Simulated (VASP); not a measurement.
# ScGa3 (Pm-3m) in VASP: notebook

ScGa3 is run at these levels: r2SCAN; tasks: single point.

Program: VASP 6.6.1. These are calculated values, not measurements. Logs are shortened: lines on timing, memory, paths and dates and some standing lists are left out, and cuts for length are marked.

### 1 The cell of the first run

It takes space group Pm-3m (No. 221, cubic). The conventional cell has a = 4.133 Å, b = 4.133 Å, c = 4.133 Å, α = 90.00°, β = 90.00°, γ = 90.00°. Within 3.8 Å of Sc (site symmetry m-3m) lie 12 Ga at 2.92 Å. Within 3.8 Å of Ga (site symmetry 4/mmm) lie 4 Sc at 2.92 Å and 8 Ga at 2.92 Å.

### 2 Single point, r2SCAN

The input, POSCAR:

```
ScGa3
1.0
    4.1330468600      0.0000000000      0.0000000000
    0.0000000000      4.1330468600      0.0000000000
    0.0000000000      0.0000000000      4.1330468600
Sc Ga
1 3
Direct
    0.0000000000      0.0000000000      0.0000000000
    0.0000000000      0.5000000000      0.5000000000
    0.5000000000      0.0000000000      0.5000000000
    0.5000000000      0.5000000000      0.0000000000
```

The input, INCAR.step1:

```
ALGO = Normal ; EDIFF = 1E-4
ENCUT = 520 ; GGA = PE
ISMEAR = -1 ; LASPH = T
LCHARG = F ; LREAL = F
LWAVE = T ; NBANDS = 33
NELM = 100 ; PREC = Accurate
SIGMA = 0.1
```

The input, INCAR.step2:

```
ALGO = Normal ; EDIFF = 1E-6
ENCUT = 520 ; ISIF = 2
ISMEAR = -1 ; ISTART = 1
LASPH = T ; LCHARG = F
LMIXTAU = T ; LREAL = F
LWAVE = F ; METAGGA = R2SCAN
NBANDS = 33 ; NELM = 100
PREC = Accurate ; SIGMA = 0.1
```

The input, KPOINTS:

```
k-points
0
Gamma
  8 8 8
```

Potentials or basis: VASP PAW PBE potentials, release 64 (Sc_sv, Ga_d).

Run with:

```
> cat potpaw_PBE.64/Sc_sv/POTCAR potpaw_PBE.64/Ga_d/POTCAR > POTCAR
> cp INCAR.step1 INCAR
> mpirun -np 1 vasp_std > vasp.out
> cp INCAR.step2 INCAR
> mpirun -np 1 vasp_std > vasp.out
```

OUTCAR:

```text
EDIFF = 1E-6
   ENCUT = 520
   ISIF = 2
   ISMEAR = -1
   ISTART = 1
   LASPH = T
   LREAL = F
   METAGGA = R2SCAN
   NELM = 100
   PREC = Accurate

 ion  position               nearest neighbor table
   1  0.000  0.000  0.000-   2 2.92   3 2.92   4 2.92   2 2.92   3 2.92   2 2.92   4 2.92   2 2.92
                             3 2.92   4 2.92   3 2.92   4 2.92
   2  0.000  0.500  0.500-   1 2.92   1 2.92   1 2.92   1 2.92
   3  0.500  0.000  0.500-   1 2.92   1 2.92   1 2.92   1 2.92
   4  0.500  0.500  0.000-   1 2.92   1 2.92   1 2.92   1 2.92

  LATTYP: Found a simple cubic cell.
 ALAT       =     4.1330468600

  Lattice vectors:

 A1 = (   4.1330468600,   0.0000000000,   0.0000000000)
 A2 = (   0.0000000000,   4.1330468600,   0.0000000000)
 A3 = (   0.0000000000,   0.0000000000,   4.1330468600)

Analysis of symmetry for initial positions (statically):
=====================================================================
 Subroutine PRICEL returns:
 Original cell was already a primitive cell.

 Routine SETGRP: Setting up the symmetry group for a
 simple cubic supercell.

 Subroutine GETGRP returns: Found 48 space group operations
 (whereof 48 operations were pure point group operations)
 out of a pool of 48 trial point group operations.

The static configuration has the point symmetry O_h .

Analysis of symmetry for dynamics (positions and initial velocities):
=====================================================================
 Subroutine PRICEL returns:
 Original cell was already a primitive cell.

 Routine SETGRP: Setting up the symmetry group for a
 simple cubic supercell.

 Subroutine GETGRP returns: Found 48 space group operations
 (whereof 48 operations were pure point group operations)
 out of a pool of 48 trial point group operations.

The dynamic configuration has the point symmetry O_h .

 Subroutine INISYM returns: Found 48 space group operations
 (whereof 48 operations are pure point group operations),
 and found     1 'primitive' translations

----------------------------------------------------------------------------------------

                                     Primitive cell

  volume of cell :      70.6010

  direct lattice vectors                    reciprocal lattice vectors
     4.133046860  0.000000000  0.000000000     0.241952253  0.000000000  0.000000000
     0.000000000  4.133046860  0.000000000     0.000000000  0.241952253  0.000000000
     0.000000000  0.000000000  4.133046860     0.000000000  0.000000000  0.241952253

  length of vectors
     4.133046860  4.133046860  4.133046860     0.241952253  0.241952253  0.241952253

  position of ions in fractional coordinates (direct lattice)
     0.000000000  0.000000000  0.000000000
     0.000000000  0.500000000  0.500000000
     0.500000000  0.000000000  0.500000000
     0.500000000  0.500000000  0.000000000

  ion indices of the primitive-cell ions
   primitive index   ion index
                 1           1
                 2           2
                 3           3
                 4           4

----------------------------------------------------------------------------------------

 KPOINTS: k-points

Automatic generation of k-mesh.
 Grid dimensions read from file:
 generate k-points for:    8    8    8

 Generating k-lattice:

  Cartesian coordinates                     Fractional coordinates (reciprocal lattice)
     0.030244032  0.000000000  0.000000000     0.125000000  0.000000000  0.000000000
     0.000000000  0.030244032  0.000000000     0.000000000  0.125000000  0.000000000
     0.000000000  0.000000000  0.030244032     0.000000000  0.000000000  0.125000000

  Length of vectors
     0.030244032  0.030244032  0.030244032

  Shift w.r.t. Gamma in fractional coordinates (k-lattice)
     0.000000000  0.000000000  0.000000000

 Subroutine IBZKPT returns following result:
 ===========================================

 Found     35 irreducible k-points:

 Following reciprocal coordinates:
            Coordinates               Weight
  0.000000  0.000000  0.000000      1.000000
  0.125000  0.000000  0.000000      6.000000
  0.250000  0.000000  0.000000      6.000000
  0.375000  0.000000  0.000000      6.000000
  0.500000  0.000000  0.000000      3.000000
  0.125000  0.125000  0.000000     12.000000
[... 16 lines left out ...]
  0.375000  0.375000  0.125000     24.000000
  0.500000  0.375000  0.125000     24.000000
 [... further k-points ...]
   k-points           NKPTS =     35   k-points in BZ     NKDIM =     35   number of bands    NBANDS=     33
   number of dos      NEDOS =    301   number of ions     NIONS =      4
   total plane-waves  NPLWV =  32768
   dimension x,y,z NGX =    32 NGY =   32 NGZ =   32
   dimension x,y,z NGXF=    64 NGYF=   64 NGZF=   64
   ions per type =               1   3
   NGX,Y,Z   is equivalent  to a cutoff of  12.87, 12.87, 12.87 a.u.
   NGXF,Y,Z  is equivalent  to a cutoff of  25.74, 25.74, 25.74 a.u.
 SYSTEM =  unknown system
   PREC   = accura    normal or accurate (medium, high low for compatibility)
   ISTART =      1    job   : 0-new  1-cont  2-samecut
   ICHARG =      0    charge: 1-file 2-atom 10-const
   ISPIN  =      1    spin polarized calculation?
   LNONCOLLINEAR =      F non collinear calculations
   LSORBIT =      F    spin-orbit coupling
   LASPH  =      T    aspherical Exc in radial PAW
   ENCUT  =  520.0 eV  38.22 Ry    6.18 a.u.   7.68  7.68  7.68*2*pi/ulx,y,z
   NELM   =    100;   NELMIN=  2; NELMDL=  0     # of ELM steps
   EDIFF  = 0.1E-05   stopping-criterion for ELM
   LREAL  =      F    real-space projection
[... 7 lines left out ...]
   TEBEG  =    0.0;   TEEND  =   0.0 temperature during run
   PSTRESS=    0.0 pullay stress
   NELECT =      50.0000    total number of electrons
   NUPDOWN=      -1.0000    fix difference up-down
   EMIN   =  10.00;   EMAX   =-10.00  energy-range for DOS
   EFERMI =   0.00;   METHOD = LEGACY
   ISMEAR =    -1;   SIGMA  =   0.10  broadening in eV -4-tet -1-fermi 0-gaus
   EFERMI_NEDOS =   21; number of points for ismear=-14 and -15
   IALGO  =     38    algorithm
   IMIX   =      4    mixing-type and parameters
     AMIX     =   0.40;   BMIX     =  1.00
     AMIX_MAG =   1.60;   BMIX_MAG =  1.00
  volume/ion in A,a.u.               =      17.65       119.11
  Fermi-wavevector in a.u.,A,eV,Ry     =   1.459244  2.757571 28.972141  2.129392
  Thomas-Fermi vector in A             =   2.575834
   LORBIT       =      0    0 simple, 1 ext, 2 COOP (PROOUT), +10 PAW based schemes
   METAGGA = R2SCAN    functional components
   LHFCALC =     F    Hartree Fock is set to
   AEXX    =    0.0000 exact exchange contribution
   IVDW    =     0    specifies the selected vdW correction
   LEPSILON=     F    determine dielectric tensor
   LRPA    =     F    only Hartree local field effects (RPA)
 non-spin polarized calculation
  energy-cutoff  :      520.00
  volume of cell :       70.60
 maximum number of plane-waves:      1935
 NGX is ok and might be reduce to    32
   NGX = 15   NGY = 15   NGZ = 15

 number of electron      49.9999966 magnetization

 Free energy of the ion-electron system (eV)
  ---------------------------------------------------
  ext. energy  EPLUGINS =         0.00000000
  ---------------------------------------------------
  free energy    TOTEN  =       -47.77249874 eV

  energy without entropy =      -47.72774258  energy(sigma->0) =      -47.75012066

 E-fermi :   6.1812     XC(G=0): -12.4567

 val. band max:        6.1501431866   @ k =   0.2500   0.0000   0.0000
 cond. band min:       6.2548701776   @ k =   0.5000   0.2500   0.0000
 fundamental gap:      0.1047269910
 Fermi energy:         6.1811983666

 k-point     1 :       0.0000    0.0000    0.0000
  band No.  band energies     occupation
      1     -45.4493      2.00000
      2     -23.1474      2.00000
      3     -23.1474      2.00000
      4     -23.1474      2.00000
      5      -9.4785      2.00000
      6      -9.4667      2.00000
[... 25 lines left out ...]
     32      11.2337      0.00000
     33      11.2337      0.00000

 k-point     2 :       0.1250    0.0000    0.0000
  band No.  band energies     occupation
      1     -45.4492      2.00000
      2     -23.1517      2.00000
      3     -23.1472      2.00000
      4     -23.1472      2.00000
      5      -9.4661      2.00000
      6      -9.4629      2.00000
[... 25 lines left out ...]
     32      11.4011      0.00000
     33      11.4012      0.00000

 k-point     3 :       0.2500    0.0000    0.0000
  band No.  band energies     occupation
      1     -45.4488      2.00000
      2     -23.1622      2.00000
      3     -23.1467      2.00000
      4     -23.1467      2.00000
      5      -9.4532      2.00000
      6      -9.4326      2.00000
[... 25 lines left out ...]
     32      11.2425      0.00000
     33      11.6657      0.00000

 k-point     4 :       0.3750    0.0000    0.0000
  band No.  band energies     occupation
      1     -45.4484      2.00000
      2     -23.1726      2.00000
      3     -23.1462      2.00000
      4     -23.1462      2.00000
      5      -9.4428      2.00000
      6      -9.3913      2.00000
[... 25 lines left out ...]
     32      10.5504      0.00000
     33      10.8579      0.00000

 k-point     5 :       0.5000    0.0000    0.0000
  band No.  band energies     occupation
      1     -45.4482      2.00000
      2     -23.1769      2.00000
      3     -23.1460      2.00000
      4     -23.1460      2.00000
      5      -9.4382      2.00000
      6      -9.3703      2.00000
[... 604 lines left out ...]
 k-point    22 :       0.5000    0.2500    0.1250
  band No.  band energies     occupation
      1     -45.4475      2.00000
      2     -23.1739      2.00000
      3     -23.1587      2.00000
      4     -23.1489      2.00000
      5      -9.3967      2.00000
      6      -9.3421      2.00000
[... 25 lines left out ...]
     32      11.5543      0.00000
     33      12.1273      0.00000

 k-point    23 :       0.3750    0.3750    0.1250
  band No.  band energies     occupation
      1     -45.4473      2.00000
      2     -23.1688      2.00000
      3     -23.1680      2.00000
      4     -23.1485      2.00000
      5      -9.3834      2.00000
      6      -9.3531      2.00000
[... 25 lines left out ...]
     32      10.5496      0.00000
     33      12.8932      0.00000

 k-point    24 :       0.5000    0.3750    0.1250
  band No.  band energies     occupation
      1     -45.4471      2.00000
      2     -23.1722      2.00000
      3     -23.1678      2.00000
      4     -23.1483      2.00000
      5      -9.3657      2.00000
      6      -9.3449      2.00000
[... 25 lines left out ...]
     32      11.3614      0.00000
     33      11.8452      0.00000

 [... further k-points ...]

------------------------ aborting loop because EDIFF is reached ----------------------------------------

  FORCE on cell =-STRESS in cart. coord.  units (eV):
  Direction    XX          YY          ZZ          XY          YZ          ZX
  --------------------------------------------------------------------------------------
  -------------------------------------------------------------------------------------
  Total       -1.2101903     -1.2101903     -1.2101903      0.0000000      0.0000000     -0.0000000
  in kB      -27.4633348    -27.4633348    -27.4633348      0.0000000      0.0000000     -0.0000000
  external PRESSURE =     -27.4633348 kB  Pullay stress =       0.0000000 kB

 VOLUME and BASIS-vectors are now :
 -----------------------------------------------------------------------------
  energy-cutoff  :      520.00
  volume of cell :       70.60
      direct lattice vectors                 reciprocal lattice vectors
     4.133046860  0.000000000  0.000000000     0.241952253  0.000000000  0.000000000
     0.000000000  4.133046860  0.000000000     0.000000000  0.241952253  0.000000000
     0.000000000  0.000000000  4.133046860     0.000000000  0.000000000  0.241952253

 POSITION                                       TOTAL-FORCE (eV/Angst)
 -----------------------------------------------------------------------------------
      0.00000      0.00000      0.00000         0.000000      0.000000      0.000000
      0.00000      2.06652      2.06652         0.000000      0.000000      0.000000
      2.06652      0.00000      2.06652         0.000000      0.000000      0.000000
      2.06652      2.06652      0.00000         0.000000      0.000000      0.000000
 -----------------------------------------------------------------------------------
    total drift:                                0.000000     -0.000000     -0.000000

  FREE ENERGIE OF THE ION-ELECTRON SYSTEM (eV)
  ---------------------------------------------------
  free  energy   TOTEN  =       -47.7724987367 eV

  energy  without entropy=      -47.7277425763  energy(sigma->0) =      -47.75012066
```

Run time: 90 s. Hardware: 1 thread of Intel Xeon 6975P-C (Granite Rapids), shared host; peak memory 0.22 GiB.

What came out:

* Free energy: -47.7725 eV
* Pressure: -2.7 GPa
* Band gap on the k mesh: zero (bands 25 and 26 overlap by 3.60 eV)

Caveat: the PAW data sets were made with another functional, which shifts forces and pressure a little.

### 3 Single point, r2SCAN

This run uses another cell than the first one, of 17.99 Å³/atom.

The input, POSCAR:

```
ScGa3
1.0
    4.1593727100      0.0000000000      0.0000000000
    0.0000000000      4.1593727100      0.0000000000
    0.0000000000      0.0000000000      4.1593727100
Sc Ga
1 3
Direct
    0.0000000000      0.0000000000      0.0000000000
    0.0000000000      0.5000000000      0.5000000000
    0.5000000000      0.0000000000      0.5000000000
    0.5000000000      0.5000000000      0.0000000000
```

The input, INCAR.step1:

```
SYSTEM = ScGa3
  ALGO = Normal
  EDIFF = 1E-4
  ENCUT = 520
  GGA = PE
  ISMEAR = -1
  LASPH = .True.
  LCHARG = .False.
  LREAL = .False.
  LWAVE = .True.
  NBANDS = 33
  NELM = 100
  PREC = Accurate
  SIGMA = 0.1
```

The input, INCAR.step2:

```
SYSTEM = ScGa3
  ALGO = Normal
  EDIFF = 1E-7
  ENCUT = 520
  ISIF = 2
  ISMEAR = -1
  ISTART = 1
  LASPH = .True.
  LCHARG = .True.
  LELF = .True.
  LMIXTAU = .True.
  LREAL = .False.
  LVHAR = .True.
  LWAVE = .False.
  METAGGA = R2SCAN
  NBANDS = 33
  NELM = 100
  PREC = Accurate
  SIGMA = 0.1
```

The input, KPOINTS:

```
k-points
0
Gamma
  8 8 8
  0 0 0
```

Potentials or basis: VASP PAW PBE potentials, release 64 (Sc_sv, Ga_d).

Run with:

```
> cat potpaw_PBE.64/Sc_sv/POTCAR potpaw_PBE.64/Ga_d/POTCAR > POTCAR
> cp INCAR.step1 INCAR
> mpirun -np 1 vasp_std > vasp.out
> cp INCAR.step2 INCAR
> mpirun -np 1 vasp_std > vasp.out
```

Run time: 88 s. Hardware: 1 thread of Intel Xeon 6975P-C (Granite Rapids), shared host; peak memory 0.23 GiB.

The run converged. Its results:

```
Free energy            : -47.7436 eV
Pressure               : -4.0 GPa
Band gap on the k mesh : zero (bands 25 and 26 overlap by 3.56 eV)
```

Levels at points of the mesh, in eV from the Fermi level:
```tsv
k point	band 22	band 23	band 24	band 25	band 26	band 27	band 28	band 29
(0.00, 0.00, 0.00)	-3.27	-2.11	-2.11	-2.11	1.77	1.77	1.77	3.31
(0.50, 0.00, 0.00)	-1.71	-1.71	-1.36	-1.16	1.36	1.36	1.88	1.99
(0.50, 0.50, 0.00)	-6.76	-4.51	-0.44	-0.44	1.51	2.00	2.37	2.38
(0.50, 0.50, 0.50)	-5.84	-4.49	-3.28	-3.28	-3.28	2.41	2.62	2.62
```

Caveat: the cell stands under tension; the PAW data sets were made with another functional, which shifts forces and pressure a little.

The gap in the log of VASP goes by the Fermi energy; the results here count the filled bands.